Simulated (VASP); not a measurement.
# ZrAsRu (P-62m) in VASP: single point with r2SCAN

Aim: the single point of ZrAsRu with r2SCAN.

Program: VASP 6.6.1. These are calculated values, not measurements. Logs are shortened: lines on timing, memory, paths and dates and some standing lists are left out, and cuts for length are marked.

## Step 1: The cell of the first run

Symmetry: P-62m, No. 189, hexagonal system. The conventional cell has a = 6.458 Å, b = 6.458 Å, c = 3.843 Å, α = 90.00°, β = 90.00°, γ = 120.00°. Zr (site symmetry m2m) has 5 As at 2.70 to 2.73 Å and 6 Ru at 2.90 to 3.04 Å and 4 Zr at 3.35 Å within 3.6 Å. Within 3.3 Å of As (site symmetry -62m) lie 6 Ru at 2.49 Å and 3 Zr at 2.70 Å. As (site symmetry -6) has 3 Ru at 2.49 Å and 6 Zr at 2.73 Å within 3.3 Å. Within 3.3 Å of Ru (site symmetry m2m) lie 4 As at 2.49 Å and 2 Ru at 2.74 Å and 6 Zr at 2.90 to 3.04 Å.

## Step 2: Single point, r2SCAN (15.42 Å³/atom)

POSCAR

```
ZrAsRu
1.0
    6.4578132799      0.0000000000      0.0000000000
   -3.2289066399      5.5926303532      0.0000000000
    0.0000000000      0.0000000000      3.8431192168
Zr As Ru
3 3 3
Direct
    0.4187703139      0.4187703139      0.5000000000
    0.5812296861      0.0000000000      0.5000000000
    0.0000000000      0.5812296861      0.5000000000
    0.0000000000      0.0000000000      0.5000000000
    0.6666666667      0.3333333333      0.0000000000
    0.3333333333      0.6666666667      0.0000000000
    0.0000000000      0.2446054511      0.0000000000
    0.2446054511      0.0000000000      0.0000000000
    0.7553945489      0.7553945489      0.0000000000
```

INCAR.step1

```
SYSTEM = ZrAsRu
PREC     = Accurate       ! precision mode
ENCUT    = 520            ! plane-wave cutoff, eV
ISMEAR   = 0              ! smearing method
SIGMA    = 0.1            ! smearing width, eV
LREAL    = .FALSE.        ! projectors in reciprocal space
LASPH    = .TRUE.         ! aspherical terms in the spheres
NELM     = 60             ! most SCF steps
NBANDS   = 56             ! bands
GGA      = PE             ! functional
ALGO     = Normal         ! electronic algorithm
EDIFF    = 1E-4           ! SCF threshold, eV
LWAVE    = .TRUE.         ! write WAVECAR
LCHARG   = .FALSE.        ! write CHGCAR
```

INCAR.step2

```
SYSTEM = ZrAsRu
PREC     = Accurate       ! precision mode
ENCUT    = 520            ! plane-wave cutoff, eV
EDIFF    = 1E-7           ! SCF threshold, eV
ISMEAR   = 0              ! smearing method
SIGMA    = 0.1            ! smearing width, eV
LREAL    = .FALSE.        ! projectors in reciprocal space
LASPH    = .TRUE.         ! aspherical terms in the spheres
NELM     = 60             ! most SCF steps
ALGO     = Normal         ! electronic algorithm
ISIF     = 2              ! what is computed and relaxed
LWAVE    = .FALSE.        ! write WAVECAR
LCHARG   = .TRUE.         ! write CHGCAR
METAGGA  = R2SCAN         ! meta-GGA
LMIXTAU  = .TRUE.       
LELF     = .TRUE.         ! ELF
LVHAR    = .TRUE.       
NBANDS   = 56             ! bands
ISTART   = 1
```

KPOINTS

```
Automatic mesh
0
G
  6 6 10
  0 0 0
```

Potentials or basis: VASP PAW PBE potentials, release 64 (Zr_sv, As, Ru_pv).

Run with:

```
cat potpaw_PBE.64/Zr_sv/POTCAR potpaw_PBE.64/As/POTCAR potpaw_PBE.64/Ru_pv/POTCAR > POTCAR
cp INCAR.step1 INCAR
mpirun -np 1 vasp_std > vasp.out
cp INCAR.step2 INCAR
mpirun -np 1 vasp_std > vasp.out
```

OUTCAR:

```text
SYSTEM = ZrAsRu
   PREC = Accurate
   ENCUT = 520
   EDIFF = 1E-7
   ISMEAR = 0
   LREAL = .FALSE.
   LASPH = .TRUE.
   NELM = 60
   ISIF = 2
   METAGGA = R2SCAN
   ISTART = 1

 ion  position               nearest neighbor table
   1  0.419  0.419  0.500-   4 2.70   6 2.73   6 2.73   5 2.73   5 2.73   9 2.90   9 2.90   8 3.04
                             8 3.04   7 3.04   7 3.04   2 3.35   2 3.35   3 3.35   3 3.35
   2  0.581  0.000  0.500-   4 2.70   5 2.73   5 2.73   6 2.73   6 2.73   8 2.90   8 2.90   9 3.04
                             9 3.04   7 3.04   7 3.04   1 3.35   3 3.35   1 3.35   3 3.35
   3  0.000  0.581  0.500-   4 2.70   6 2.73   6 2.73   5 2.73   5 2.73   7 2.90   7 2.90   8 3.04
                             8 3.04   9 3.04   9 3.04   2 3.35   1 3.35   2 3.35   1 3.35
   4  0.000  0.000  0.500-   7 2.49   7 2.49   9 2.49   9 2.49   8 2.49   8 2.49   3 2.70   1 2.70
                             2 2.70
   5  0.667  0.333  0.000-   7 2.49   8 2.49   9 2.49   2 2.73   2 2.73   3 2.73   3 2.73   1 2.73
                             1 2.73
   6  0.333  0.667  0.000-   8 2.49   7 2.49   9 2.49   3 2.73   3 2.73   2 2.73   2 2.73   1 2.73
                             1 2.73
   7  0.000  0.245  0.000-   4 2.49   4 2.49   5 2.49   6 2.49   9 2.74   8 2.74   3 2.90   3 2.90
                             2 3.04   2 3.04   1 3.04   1 3.04
   8  0.245  0.000  0.000-   4 2.49   4 2.49   6 2.49   5 2.49   7 2.74   9 2.74   2 2.90   2 2.90
                             1 3.04   1 3.04   3 3.04   3 3.04
   9  0.755  0.755  0.000-   4 2.49   4 2.49   5 2.49   6 2.49   7 2.74   8 2.74   1 2.90   1 2.90
                             2 3.04   2 3.04   3 3.04   3 3.04

  LATTYP: Found a hexagonal cell.
 ALAT       =     6.4578132799
 C/A-ratio  =     0.5951115417

  Lattice vectors:

 A1 = (   6.4578132799,   0.0000000000,   0.0000000000)
 A2 = (  -3.2289066399,   5.5926303532,   0.0000000000)
 A3 = (   0.0000000000,   0.0000000000,   3.8431192168)

Analysis of symmetry for initial positions (statically):
=====================================================================
 Subroutine PRICEL returns:
 Original cell was already a primitive cell.

 Routine SETGRP: Setting up the symmetry group for a
 hexagonal supercell.

 Subroutine GETGRP returns: Found 12 space group operations
 (whereof 12 operations were pure point group operations)
 out of a pool of 24 trial point group operations.

The static configuration has the point symmetry D_3h.

Analysis of symmetry for dynamics (positions and initial velocities):
=====================================================================
 Subroutine PRICEL returns:
 Original cell was already a primitive cell.

 Routine SETGRP: Setting up the symmetry group for a
 hexagonal supercell.

 Subroutine GETGRP returns: Found 12 space group operations
 (whereof 12 operations were pure point group operations)
 out of a pool of 24 trial point group operations.

The dynamic configuration has the point symmetry D_3h.

 Subroutine INISYM returns: Found 12 space group operations
 (whereof 12 operations are pure point group operations),
 and found     1 'primitive' translations

----------------------------------------------------------------------------------------

                                     Primitive cell

  volume of cell :     138.7987

  direct lattice vectors                    reciprocal lattice vectors
     6.457813280  0.000000000  0.000000000     0.154851179  0.089403370  0.000000000
    -3.228906640  5.592630353  0.000000000     0.000000000  0.178806740  0.000000000
     0.000000000  0.000000000  3.843119217     0.000000000  0.000000000  0.260205303

  length of vectors
     6.457813280  6.457813280  3.843119217     0.178806740  0.178806740  0.260205303

  position of ions in fractional coordinates (direct lattice)
     0.418770314  0.418770314  0.500000000
     0.581229686  0.000000000  0.500000000
     0.000000000  0.581229686  0.500000000
     0.000000000  0.000000000  0.500000000
     0.666666667  0.333333333  0.000000000
     0.333333333  0.666666667  0.000000000
     0.000000000  0.244605451  0.000000000
     0.244605451  0.000000000  0.000000000
     0.755394549  0.755394549  0.000000000

  ion indices of the primitive-cell ions
   primitive index   ion index
                 1           1
                 2           2
                 3           3
                 4           4
                 5           5
                 6           6
                 7           7
                 8           8
                 9           9

----------------------------------------------------------------------------------------

 KPOINTS: Automatic mesh

Automatic generation of k-mesh.
 Grid dimensions read from file:
 generate k-points for:    6    6   10

 Generating k-lattice:

  Cartesian coordinates                     Fractional coordinates (reciprocal lattice)
     0.025808530  0.014900562  0.000000000     0.166666667  0.000000000  0.000000000
     0.000000000  0.029801123  0.000000000     0.000000000  0.166666667  0.000000000
     0.000000000  0.000000000  0.026020530     0.000000000  0.000000000  0.100000000

  Length of vectors
     0.029801123  0.029801123  0.026020530

  Shift w.r.t. Gamma in fractional coordinates (k-lattice)
     0.000000000  0.000000000  0.000000000

 Subroutine IBZKPT returns following result:
 ===========================================

 Found     42 irreducible k-points:

 Following reciprocal coordinates:
            Coordinates               Weight
  0.000000  0.000000  0.000000      1.000000
  0.166667  0.000000  0.000000      6.000000
  0.333333  0.000000  0.000000      6.000000
  0.500000  0.000000  0.000000      3.000000
  0.166667  0.166667  0.000000      6.000000
  0.333333  0.166667  0.000000     12.000000
[... 16 lines left out ...]
  0.166667  0.000000  0.300000     12.000000
  0.333333  0.000000  0.300000     12.000000
 [... further k-points ...]
   k-points           NKPTS =     42   k-points in BZ     NKDIM =     42   number of bands    NBANDS=     56
   number of dos      NEDOS =    301   number of ions     NIONS =      9
   total plane-waves  NPLWV =  69120
   dimension x,y,z NGX =    48 NGY =   48 NGZ =   30
   dimension x,y,z NGXF=    96 NGYF=   96 NGZF=   60
   ions per type =               3   3   3
   NGX,Y,Z   is equivalent  to a cutoff of  12.36, 12.36, 12.98 a.u.
   NGXF,Y,Z  is equivalent  to a cutoff of  24.71, 24.71, 25.95 a.u.
 SYSTEM =  ZrAsRu
   PREC   = accura    normal or accurate (medium, high low for compatibility)
   ISTART =      1    job   : 0-new  1-cont  2-samecut
   ICHARG =      0    charge: 1-file 2-atom 10-const
   ISPIN  =      1    spin polarized calculation?
   LNONCOLLINEAR =      F non collinear calculations
   LSORBIT =      F    spin-orbit coupling
   LASPH  =      T    aspherical Exc in radial PAW
   ENCUT  =  520.0 eV  38.22 Ry    6.18 a.u.  12.01 12.01  7.15*2*pi/ulx,y,z
   NELM   =     60;   NELMIN=  2; NELMDL=  0     # of ELM steps
   EDIFF  = 0.1E-06   stopping-criterion for ELM
   LREAL  =      F    real-space projection
   EDIFFG = 0.1E-05   stopping-criterion for IOM
   NSW    =      0    number of steps for IOM
   IBRION =     -1    ionic relax: 0-MD 1-quasi-New 2-CG
   NFREE  =      0    steps in history (QN), initial steepest desc. (CG)
   ISIF   =      2    stress and relaxation
   ISYM   =      2    0-nonsym 1-usesym 2-fastsym
   POTIM  = 0.5000    time-step for ionic-motion
   TEBEG  =    0.0;   TEEND  =   0.0 temperature during run
   PSTRESS=    0.0 pullay stress
   NELECT =      93.0000    total number of electrons
   NUPDOWN=      -1.0000    fix difference up-down
   EMIN   =  10.00;   EMAX   =-10.00  energy-range for DOS
   EFERMI =   0.00;   METHOD = LEGACY
   ISMEAR =     0;   SIGMA  =   0.10  broadening in eV -4-tet -1-fermi 0-gaus
   EFERMI_NEDOS =   21; number of points for ismear=-14 and -15
   IALGO  =     38    algorithm
   IMIX   =      4    mixing-type and parameters
     AMIX     =   0.40;   BMIX     =  1.00
     AMIX_MAG =   1.60;   BMIX_MAG =  1.00
  volume/ion in A,a.u.               =      15.42       104.07
  Fermi-wavevector in a.u.,A,eV,Ry     =   1.432542  2.707112 27.921553  2.052176
  Thomas-Fermi vector in A             =   2.552158
   LORBIT       =      0    0 simple, 1 ext, 2 COOP (PROOUT), +10 PAW based schemes
   METAGGA = R2SCAN    functional components
   LHFCALC =     F    Hartree Fock is set to
   AEXX    =    0.0000 exact exchange contribution
   IVDW    =     0    specifies the selected vdW correction
   LEPSILON=     F    determine dielectric tensor
   LRPA    =     F    only Hartree local field effects (RPA)
 non-spin polarized calculation
 Gauss-broadening in eV      SIGMA  =   0.10
  energy-cutoff  :      520.00
  volume of cell :      138.80
 maximum number of plane-waves:      3756
   NGX = 25   NGY = 25   NGZ = 15

 number of electron      93.0000011 magnetization

 Free energy of the ion-electron system (eV)
  ---------------------------------------------------
  ext. energy  EPLUGINS =         0.00000000
  ---------------------------------------------------
  free energy    TOTEN  =      -196.81741054 eV

  energy without entropy =     -196.78348927  energy(sigma->0) =     -196.80044990

 E-fermi :  11.7301     XC(G=0): -13.6333

 val. band max:       11.7279427806   @ k =   0.3333   0.3333   0.2000
 cond. band min:      11.7596606844   @ k =   0.1667   0.1667   0.1000
 fundamental gap:      0.0317179039
 Fermi energy:        11.7301348608

 k-point     1 :       0.0000    0.0000    0.0000
  band No.  band energies     occupation
      1     -39.1054      2.00000
      2     -39.0589      2.00000
      3     -39.0589      2.00000
      4     -32.6520      2.00000
      5     -32.4120      2.00000
      6     -32.4120      2.00000
[... 1405 lines left out ...]
     55      14.6288      0.00000
     56      15.1282      0.00000

 [... further k-points ...]

------------------------ aborting loop because EDIFF is reached ----------------------------------------

  FORCE on cell =-STRESS in cart. coord.  units (eV):
  Direction    XX          YY          ZZ          XY          YZ          ZX
  --------------------------------------------------------------------------------------
  -------------------------------------------------------------------------------------
  Total       12.7711623     12.7711623     12.7394656      0.0000000      0.0000000      0.0000000
  in kB      147.4197098    147.4197098    147.0538285      0.0000000      0.0000000      0.0000000
  external PRESSURE =     147.2977494 kB  Pullay stress =       0.0000000 kB

 VOLUME and BASIS-vectors are now :
 -----------------------------------------------------------------------------
  energy-cutoff  :      520.00
  volume of cell :      138.80
      direct lattice vectors                 reciprocal lattice vectors
     6.457813280  0.000000000  0.000000000     0.154851179  0.089403370  0.000000000
    -3.228906640  5.592630353  0.000000000     0.000000000  0.178806740  0.000000000
     0.000000000  0.000000000  3.843119217     0.000000000  0.000000000  0.260205303

 POSITION                                       TOTAL-FORCE (eV/Angst)
 -----------------------------------------------------------------------------------
      1.35217      2.34203      1.92156         0.000225      0.000390     -0.000000
      3.75347      0.00000      1.92156        -0.000451     -0.000000     -0.000000
     -1.87674      3.25060      1.92156         0.000225     -0.000390     -0.000000
      0.00000      0.00000      1.92156         0.000000     -0.000000     -0.000000
      3.22891      1.86421      0.00000         0.000000     -0.000000     -0.000000
     -0.00000      3.72842      0.00000         0.000000     -0.000000     -0.000000
     -0.78981      1.36799      0.00000        -0.013176      0.022821     -0.000000
      1.57962      0.00000      0.00000         0.026351     -0.000000      0.000000
      2.43910      4.22464      0.00000        -0.013176     -0.022821      0.000000
 -----------------------------------------------------------------------------------
    total drift:                                0.000010      0.000018      0.000000

  FREE ENERGIE OF THE ION-ELECTRON SYSTEM (eV)
  ---------------------------------------------------
  free  energy   TOTEN  =      -196.8174105394 eV

  energy  without entropy=     -196.7834892700  energy(sigma->0) =     -196.80044990
```

Run time: 18 min. Hardware: 1 thread of Intel Xeon 8259CL, shared host; peak memory 0.46 GiB.

What came out:

| Item | Value |
| --- | --- |
| Free energy | -196.8174 eV |
| Pressure | 14.7 GPa |
| Largest force | 0.026 eV/Å |
| Band gap on the k mesh | zero (an odd number of electrons rules out a gap without spin polarisation) |

Forces on the atoms (eV/Å):
```
Zr   0.000  0.000  0.000
Zr   0.000  0.000  0.000
Zr   0.000  0.000  0.000
As   0.000  0.000  0.000
As   0.000  0.000  0.000
As   0.000  0.000  0.000
Ru  -0.013  0.023  0.000
Ru   0.026  0.000  0.000
Ru  -0.013 -0.023  0.000
```

Caveat: the cell stands under pressure; the PAW data sets were made with another functional, which shifts forces and pressure a little.

The gap in the log of VASP goes by the Fermi energy; the results here count the filled bands.